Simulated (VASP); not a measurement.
This VASP 6.6.1 run on ScCo needs a look.

The input run.py:

```python
from ase import Atoms
from ase.calculators.vasp import Vasp
from ase.dft.dos import DOS

atoms = Atoms(
    ['Co', 'Co', 'Sc', 'Sc'],
    cell=[[3.145, 0.0, 0.0], [0.0, 3.145, 0.0], [0.0, 0.0, 6.29]],
    scaled_positions=[[0.011525, 0.011347, 0.0040975], [0.011525, 0.011347, 0.5040975], [0.521925, 0.479599, 0.269495], [0.521925, 0.479599, 0.769495]],
    pbc=True,
)
atoms.set_initial_magnetic_moments([2.0, -2.0, 0.0, 0.0])
calc = Vasp(
    directory='calc',
    xc='pbe',
    pp='PBE',
    setups='recommended',
    prec='Accurate',
    encut=520,
    ediff=1e-06,
    ismear=-5,
    sigma=0.05,
    lreal=False,
    lasph=True,
    nelm=92,
    algo='Normal',
    isif=2,
    lwave=False,
    lcharg=False,
    ispin=2,
    lorbit=11,
    lmaxmix=4,
    ldautype=2,
    ldauprint=1,
    ivdw=2,
    ldau_luj={'Co': {'L': 2, 'U': 3, 'J': 1.0}, 'Sc': {'L': 2, 'U': 6.2, 'J': 1.0}},
    kpts=[8, 8, 4],
    gamma=True,
    nelect=43.0,
)
atoms.calc = calc

print('energy (eV):', atoms.get_potential_energy())
print('free energy (eV):', atoms.get_potential_energy(force_consistent=True))
print('forces (eV/A):')
print(atoms.get_forces())
print('stress (eV/A^3, Voigt):', atoms.get_stress())
print('Fermi level (eV):', calc.get_fermi_level())
print('moment (muB):', atoms.get_magnetic_moment())
print('site moments (muB):', atoms.get_magnetic_moments())
dos = DOS(calc, width=0.05, window=(-10, 10), npts=301)
print('E - E_F (eV), DOS (1/eV)')
for e, g in zip(dos.get_energies(), dos.get_dos()):
    print(f'{e:8.3f} {g:10.4f}')
```

Potentials or basis: VASP PAW PBE potentials, release 64 (Co, Sc_sv).

Run with:

```console
$ python run.py
```

Output:

```text

```

OUTCAR:

```text
ENCUT = 520.000000
[... 415 lines left out ...]
  o =  0.1478  v =  0.0000  0.0000  0.0000  0.0000  0.0000  0.8395  0.1201  0.0193 -0.5296 -0.0022      0.0000  0.0000  0.0000  0.0000  0.0000  0.0000  0.0000  0.0000  0.0000  0.0000
```

**Question.** How did it end, and where is the flaw?

**Answer.** The run was cut off at its time limit. The input holds a flaw that was put in on purpose: wrong number of electrons (NELECT = 43.000000).

The VASP run behind this (4 atoms in its input) was stopped at its time limit after 5 min of wall time on one MPI rank of Intel Xeon Platinum 8488C (Sapphire Rapids). The host was shared, so the time is rough.
